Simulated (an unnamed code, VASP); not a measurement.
Two plane-wave programs on CsMg3

```
Cs Mg
1.0
     3.75260    0.00000    0.00000
     0.00000    4.90076    0.00000
     0.00000    0.00000    8.43452
Cs Mg
1 3
Direct
  0.49361 0.00577 0.13642
  0.50258 0.49906 0.74613
  0.00279 0.49678 0.45057
  0.00585 0.00411 0.66298
```

Change from the starting cell: atoms moved at random, drawn with an rms of 0.05 Å.

Alike in both runs: task single point; functional PBE; k mesh 7 × 6 × 3; occupations fermi-dirac, width 0.05 eV; no spin polarisation.

```csv
,VASP,unnamed code
version,VASP 6.6.1,unnamed code
potentials or method,"VASP PAW PBE potentials, release 64 (Cs_sv, Mg)",unnamed-code PAW
plane-wave cutoff (eV),520,420
valence electrons in the cell,15,39
```

```csv
,VASP,unnamed code,unnamed code less VASP
gap on the k mesh at the Fermi level (eV),none,none,-
pressure (GPa),0.1,0.1,+0.03
largest component of the traceless stress (GPa),0.53,0.53,-0.002
rms of the force components (eV/Å),0.053,0.054,+0.0006
```

Atom by atom the forces differ by 0.003 eV/Å (rms over components). A gap of «none» marks a metal or a gap that the smearing closes. The two sets of potentials don't hold the same shells in valence.

The runs have no spin-orbit coupling, so splittings on Cs are missing.

How long it took:

|  | VASP | unnamed code |
| --- | --- | --- |
| wall time | not given | 18 s |
| run on | 1 core | 2 threads |
| processor | Intel Xeon Platinum 8175M (Skylake/Cascade Lake) | Intel Xeon at 2.5 GHz (Skylake/Cascade Lake) |
| launch command | `mpirun -np 1 vasp_std > vasp.out` | `dft run input.yaml --threads 2 --pin off --max-ram 5120MiB --backend cpu --events-out ev --progress --plain --runs-dir out` |

Each run was timed once on a host shared with other jobs, which can slow it. A run may also have computed things that aren't shown. The unnamed code was a development build.
